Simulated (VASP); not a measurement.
# GdPd3 with r2SCAN + rVV10 + U: from relaxation to properties, part 2 of 23

Aim: relax GdPd3 with r2SCAN + rVV10 + U, compute its properties on that cell and hold them against experiment. The start is a cell from a database of measured crystal structures.

VASP 6.6.1, plane waves and PAW; the level of theory is named at each step.

So far: The structure; Magnetic order: ferromagnetic.

The database entry behind the starting cell differs from later determinations by our own check (about 0.3 % short), so it need not match the best structure at ambient conditions.

## (2) Magnetic order: ferromagnetic (continued)

Level of this step: r2SCAN with rVV10, DFT+U (Gd f 5 eV), spin-polarised from a ferromagnetic start (one magnetic atom a cell); plane waves and PAW (Gd, Pd) (VASP).

Parts of OUTCAR (step 2):

```text
ion  position               nearest neighbor table
   1  0.000  0.000  0.000-   2 2.88   3 2.88   4 2.88   2 2.88   3 2.88   2 2.88   4 2.88   2 2.88
                             3 2.88   4 2.88   3 2.88   4 2.88
   2  0.000  0.500  0.500-   1 2.88   3 2.88   4 2.88   1 2.88   4 2.88   1 2.88   3 2.88   1 2.88
                             3 2.88   4 2.88   4 2.88   3 2.88
   3  0.500  0.000  0.500-   1 2.88   2 2.88   4 2.88   1 2.88   4 2.88   2 2.88   4 2.88   4 2.88
                             1 2.88   2 2.88   1 2.88   2 2.88
   4  0.500  0.500  0.000-   1 2.88   2 2.88   3 2.88   2 2.88   3 2.88   1 2.88   3 2.88   3 2.88
                             1 2.88   2 2.88   2 2.88   1 2.88

  LATTYP: Found a simple cubic cell.
 ALAT       =     4.0800000000

 Subroutine GETGRP returns: Found 48 space group operations
 (whereof 48 operations were pure point group operations)

The static configuration has the point symmetry O_h .

 Found     20 irreducible k-points:

   k-points           NKPTS =     20   k-points in BZ     NKDIM =     20   number of bands    NBANDS=     37

   dimension x,y,z NGX =    28 NGY =   28 NGZ =   28
   dimension x,y,z NGXF=    56 NGYF=   56 NGZF=   56

   ENCUT  =  450.0 eV  33.07 Ry    5.75 a.u.   7.06  7.06  7.06*2*pi/ulx,y,z

   NELECT =      48.0000    total number of electrons

 k-points in reciprocal lattice and weights: Automatic mesh
   0.00000000  0.00000000  0.00000000       0.005
   0.16666667  0.00000000  0.00000000       0.028
   0.33333333  0.00000000  0.00000000       0.028
   0.50000000  0.00000000  0.00000000       0.014
   0.16666667  0.16666667  0.00000000       0.056
   0.33333333  0.16666667  0.00000000       0.111
   0.50000000  0.16666667  0.00000000       0.056
   0.33333333  0.33333333  0.00000000       0.056
   0.50000000  0.33333333  0.00000000       0.056
[...]
0.50000000  0.50000000  0.33333333       0.028
   0.50000000  0.50000000  0.50000000       0.005

atom =   1  type =  1  l = 3

 onsite density matrix

spin component  1

  0.9919 -0.0000  0.0000 -0.0000 -0.0000  0.0000 -0.0000
 -0.0000  0.9928 -0.0000  0.0000  0.0000  0.0000 -0.0000
  0.0000 -0.0000  0.9919 -0.0000 -0.0000 -0.0000 -0.0000
 -0.0000  0.0000 -0.0000  0.9919 -0.0000  0.0000 -0.0000
 -0.0000  0.0000 -0.0000 -0.0000  0.9919  0.0000 -0.0000
  0.0000  0.0000 -0.0000  0.0000  0.0000  0.9919 -0.0000
 -0.0000 -0.0000 -0.0000 -0.0000 -0.0000 -0.0000  0.9919

spin component  2

  0.0053 -0.0000 -0.0015  0.0000  0.0000  0.0000 -0.0000
 -0.0000  0.0060  0.0000  0.0000 -0.0000  0.0000  0.0000
 -0.0015  0.0000  0.0061 -0.0000  0.0000  0.0000  0.0000
  0.0000  0.0000 -0.0000  0.0042  0.0000 -0.0000 -0.0000
  0.0000 -0.0000  0.0000  0.0000  0.0061 -0.0000  0.0015
  0.0000  0.0000  0.0000 -0.0000 -0.0000  0.0072  0.0000
 -0.0000  0.0000  0.0000 -0.0000  0.0015  0.0000  0.0053

 occupancies and eigenvectors

  o =  0.0042  v =  0.0000  0.0000  0.0000  0.0000  0.0000  0.0000  0.0000  0.0003 -0.0000  0.0003 -1.0000  0.0003 -0.0000 -0.0003      0.0000  0.0000  0.0000  0.0000  0.0000  0.0000  0.0000  0.0000  0.0000  0.0000  0.0000  0.0000  0.0000  0.0000
  o =  0.0042  v =  0.0000  0.0000  0.0000  0.0000  0.0000  0.0000  0.0000 -0.0035  0.0000 -0.0027  0.0004  0.6124  0.0000 -0.7906      0.0000  0.0000  0.0000  0.0000  0.0000  0.0000  0.0000  0.0000  0.0000  0.0000  0.0000  0.0000  0.0000  0.0000
  o =  0.0042  v =  0.0000  0.0000  0.0000  0.0000  0.0000  0.0000  0.0000  0.7906 -0.0000  0.6124  0.0004  0.0027 -0.0000 -0.0035      0.0000  0.0000  0.0000  0.0000  0.0000  0.0000  0.0000  0.0000  0.0000  0.0000  0.0000  0.0000  0.0000  0.0000
  o =  0.0060  v =  0.0000  0.0000  0.0000  0.0000  0.0000  0.0000  0.0000  0.0000  1.0000  0.0000 -0.0000 -0.0000 -0.0000  0.0000      0.0000  0.0000  0.0000  0.0000  0.0000  0.0000  0.0000  0.0000  0.0000  0.0000  0.0000  0.0000  0.0000  0.0000
  o =  0.0072  v =  0.0000  0.0000  0.0000  0.0000  0.0000  0.0000  0.0000  0.0000  0.0000  0.0000 -0.0000  0.7906  0.0000  0.6124      0.0000  0.0000  0.0000  0.0000  0.0000  0.0000  0.0000  0.0000  0.0000  0.0000  0.0000  0.0000  0.0000  0.0000
  o =  0.0072  v =  0.0000  0.0000  0.0000  0.0000  0.0000  0.0000  0.0000 -0.6124 -0.0000  0.7906 -0.0000 -0.0000 -0.0000 -0.0000      0.0000  0.0000  0.0000  0.0000  0.0000  0.0000  0.0000  0.0000  0.0000  0.0000  0.0000  0.0000  0.0000  0.0000
  o =  0.0072  v =  0.0000  0.0000  0.0000  0.0000  0.0000  0.0000  0.0000  0.0000 -0.0000 -0.0000  0.0000  0.0000 -1.0000  0.0000      0.0000  0.0000  0.0000  0.0000  0.0000  0.0000  0.0000  0.0000  0.0000  0.0000  0.0000  0.0000  0.0000  0.0000
  o =  0.9919  v = -0.0001  0.0000  0.0001  0.0000 -0.0054  1.0000 -0.0041  0.0000  0.0000  0.0000  0.0000  0.0000  0.0000  0.0000      0.0000  0.0000  0.0000  0.0000  0.0000  0.0000  0.0000  0.0000  0.0000  0.0000  0.0000  0.0000  0.0000  0.0000
  o =  0.9919  v = -0.0001  0.0000  0.0001  0.0000  0.7906  0.0068  0.6124  0.0000  0.0000  0.0000  0.0000  0.0000  0.0000  0.0000      0.0000  0.0000  0.0000  0.0000  0.0000  0.0000  0.0000  0.0000  0.0000  0.0000  0.0000  0.0000  0.0000  0.0000
  o =  0.9919  v =  0.6124  0.0000 -0.7906  0.0000  0.0001  0.0002  0.0001  0.0000  0.0000  0.0000  0.0000  0.0000  0.0000  0.0000      0.0000  0.0000  0.0000  0.0000  0.0000  0.0000  0.0000  0.0000  0.0000  0.0000  0.0000  0.0000  0.0000  0.0000
  o =  0.9919  v = -0.0001 -0.0000 -0.0000 -0.0017  0.6124  0.0000 -0.7906  0.0000  0.0000  0.0000  0.0000  0.0000  0.0000  0.0000      0.0000  0.0000  0.0000  0.0000  0.0000  0.0000  0.0000  0.0000  0.0000  0.0000  0.0000  0.0000  0.0000  0.0000
  o =  0.9919  v =  0.7906 -0.0000  0.6124 -0.0004  0.0000 -0.0000 -0.0001  0.0000  0.0000  0.0000  0.0000  0.0000  0.0000  0.0000      0.0000  0.0000  0.0000  0.0000  0.0000  0.0000  0.0000  0.0000  0.0000  0.0000  0.0000  0.0000  0.0000  0.0000
  o =  0.9919  v =  0.0003  0.0000  0.0002  1.0000  0.0010 -0.0000 -0.0013  0.0000  0.0000  0.0000  0.0000  0.0000  0.0000  0.0000      0.0000  0.0000  0.0000  0.0000  0.0000  0.0000  0.0000  0.0000  0.0000  0.0000  0.0000  0.0000  0.0000  0.0000
  o =  0.9928  v = -0.0000 -1.0000 -0.0000  0.0000  0.0000  0.0000  0.0000  0.0000  0.0000  0.0000  0.0000  0.0000  0.0000  0.0000      0.0000  0.0000  0.0000  0.0000  0.0000  0.0000  0.0000  0.0000  0.0000  0.0000  0.0000  0.0000  0.0000  0.0000

 average (electrostatic) potential at core
       1 -44.0980       2 -77.2237       3 -77.2237       4 -77.2237

 E-fermi :   7.7465

 spin component 1
 k-point     1 :       0.0000    0.0000    0.0000
  band No.  band energies     occupation
    ...
     23       6.6350      1.00000
     24       7.1886      1.00029
     25       7.6971      0.70220
     26       7.6971      0.70220
     27       7.6971      0.70220
     28      11.4308     -0.00000
     29      11.4308     -0.00000
     30      11.6363     -0.00000
     31      11.6363     -0.00000
     32      11.6363     -0.00000
    ...

 k-point     2 :       0.1667    0.0000    0.0000
  band No.  band energies     occupation
    ...
     23       6.6577      1.00000
     24       7.0072      1.00000
     25       7.1675      1.00017
     26       7.1675      1.00017
     27       7.6976      0.70033
     28       9.6520     -0.00000
     29      11.2211     -0.00000
     30      11.2396     -0.00000
     31      11.2396     -0.00000
     32      12.3703      0.00000
    ...

 k-point     3 :       0.3333    0.0000    0.0000
  band No.  band energies     occupation
    ...
     24       6.1817      1.00000
     25       6.4348      1.00000
     26       6.7774      1.00000
     27       7.5086      1.03526
     28       7.6986      0.69641
     29      10.3233     -0.00000
     30      10.3233     -0.00000
     31      10.7838     -0.00000
     32      12.3406      0.00000
     33      13.6900      0.00000
    ...

 k-point     4 :       0.5000    0.0000    0.0000
  band No.  band energies     occupation
    ...
     24       6.0322      1.00000
     25       6.0539      1.00000
     26       6.2205      1.00000
     27       6.7992      1.00000
     28       7.6992      0.69440
     29       9.8532     -0.00000
     30       9.8532     -0.00000
     31      10.5632     -0.00000
     32      12.1781      0.00000
     33      13.6202      0.00000
    ...

 k-point     5 :       0.1667    0.1667    0.0000
  band No.  band energies     occupation
    ...
     23       6.5394      1.00000
     24       6.5824      1.00000
     25       6.8919      1.00000
     26       6.9686      1.00000
     27       7.4733      1.03293
     28       9.3515     -0.00000
     29      10.1531     -0.00000
     30      11.0597     -0.00000
     31      11.2388     -0.00000
     32      12.9064      0.00000
    ...

 k-point     6 :       0.3333    0.1667    0.0000
  band No.  band energies     occupation
    ...
     24       6.1191      1.00000
     25       6.3980      1.00000
     26       6.6102      1.00000
     27       7.3559      1.00927
     28       7.6275      0.91782
     29      10.0139     -0.00000
     30      10.5352     -0.00000
     31      10.5889     -0.00000
     32      12.6087      0.00000
     33      12.6913      0.00000
    ...

  Total        1.1412461      1.1412461      1.1412461      0.0000000      0.0000000     -0.0000000
  in kB       26.9221277     26.9221277     26.9221277      0.0000000      0.0000000     -0.0000000
  external PRESSURE =      26.9221277 kB  Pullay stress =       0.0000000 kB

  energy-cutoff  :      450.00
  volume of cell :       67.92
      direct lattice vectors                 reciprocal lattice vectors
     4.080000000  0.000000000  0.000000000     0.245098039  0.000000000  0.000000000
     0.000000000  4.080000000  0.000000000     0.000000000  0.245098039  0.000000000
     0.000000000  0.000000000  4.080000000     0.000000000  0.000000000  0.245098039

 POSITION                                       TOTAL-FORCE (eV/Angst)
 -----------------------------------------------------------------------------------
      0.00000      0.00000      0.00000         0.000000      0.000000      0.000000
      0.00000      2.04000      2.04000         0.000000      0.000000      0.000000
      2.04000      0.00000      2.04000         0.000000      0.000000      0.000000
      2.04000      2.04000      0.00000         0.000000      0.000000      0.000000
 -----------------------------------------------------------------------------------
    total drift:                               -0.000000      0.000000      0.000000

  FREE ENERGIE OF THE ION-ELECTRON SYSTEM (eV)
  ---------------------------------------------------
  free  energy   TOTEN  =      -111.7267805844 eV

  energy  without entropy=     -111.7255658367  energy(sigma->0) =     -111.72637567

 total charge
# of ion       s       p       d       f       tot
--------------------------------------------------
    1        2.074   5.642   0.601   6.977  15.294
    2        0.540   0.391   8.616   0.000   9.547
    3        0.540   0.391   8.616   0.000   9.547
    4        0.540   0.391   8.616   0.000   9.547
--------------------------------------------------
tot          3.694   6.815  26.449   6.977  43.935

 magnetization (x)
# of ion       s       p       d       f       tot
--------------------------------------------------
    1        0.006  -0.122   0.109   6.899   6.892
    2        0.010   0.037  -0.037   0.000   0.009
    3        0.010   0.037  -0.037   0.000   0.009
    4        0.010   0.037  -0.037   0.000   0.009
--------------------------------------------------
tot          0.035  -0.011  -0.003   6.899   6.920

[... 6 further parts left out ...]
```

The k-mesh is coarse for a metal. The PAW data sets were made with PBE, which is usual practice but a small mismatch for other functionals. At this level the cell is under a pressure of 2.7 GPa, so at these settings it is away from equilibrium.

This step gave:

```
SCF cycles                                        : 20
electrons                                         : 48
bands                                             : 37
irreducible k-points                              : 20
symmetry operations                               : 48
free energy (TOTEN)                               : -111.7268 eV
energy at zero smearing                           : -111.7264 eV
Fermi energy                                      : 7.747 eV
pressure                                          : 2.692 GPa
moment of the cell, from the last line of the log : 7.333 μB
metallic                                          : yes
```

Spin moment in the PAW sphere by atom:

```tsv
atom	spin moment in the PAW sphere (μB)
Gd1	6.89
Pd2	0.01
Pd3	0.01
Pd4	0.01
```

The run ends ferromagnetic with a largest moment of 6.89 μB, and the mesh shows no gap.

Wall times in the study that this comes from, which may hold more runs than are used here (VASP, r2SCAN+U+rVV10, spin-polarised, GdPd3, cutoff 450 eV), all on 8 MPI ranks of Intel Xeon 6975P-C (Granite Rapids), shared host:

| run | atoms | k-mesh | runs | wall time |
| --- | --- | --- | --- | --- |
| SCF | 4 | 6×6×6 | 1 | 52 s |
| SCF | 8 | 6×6×3 | 1 | 2.7 min |
| SCF | 8 | 6×6×6 | 2 | 4.2 to 5.2 min each |
| cell relaxation | 8 | 7×7×7 | 2 | 5.6 to 14 min each |
| SCF | 8 | 7×7×7 | 8 | 2.9 to 8.9 min each |
| SCF and bands | 8 | 7×7×7 | 1 | 17 min |
| SCF and DOS | 8 | 10×10×10 | 1 | 11 min |
| finite displacements | 8 | 7×7×7 | 1 | 44 min |

(Continued in part 3 of 23.)

[Lines on the potential files, build, host, timing and source positions are cut from VASP's logs without a mark.]

[Logs are printed without paths, hosts, clocks, repeated set-up lines and the standing remarks that a program may print on its own settings, such as how far it seeks lower states.]

[Hosts, paths, dates, database ids (printed as entryN), source tags and the programs' standing remarks are cut or masked in the printed files.]

[A measured line is paired with the nearest computed mode of its activity, which favours agreement.]

[In band tables of VASP the shares of atoms and orbitals are scaled to a sum of 1 inside the atoms' spheres.]
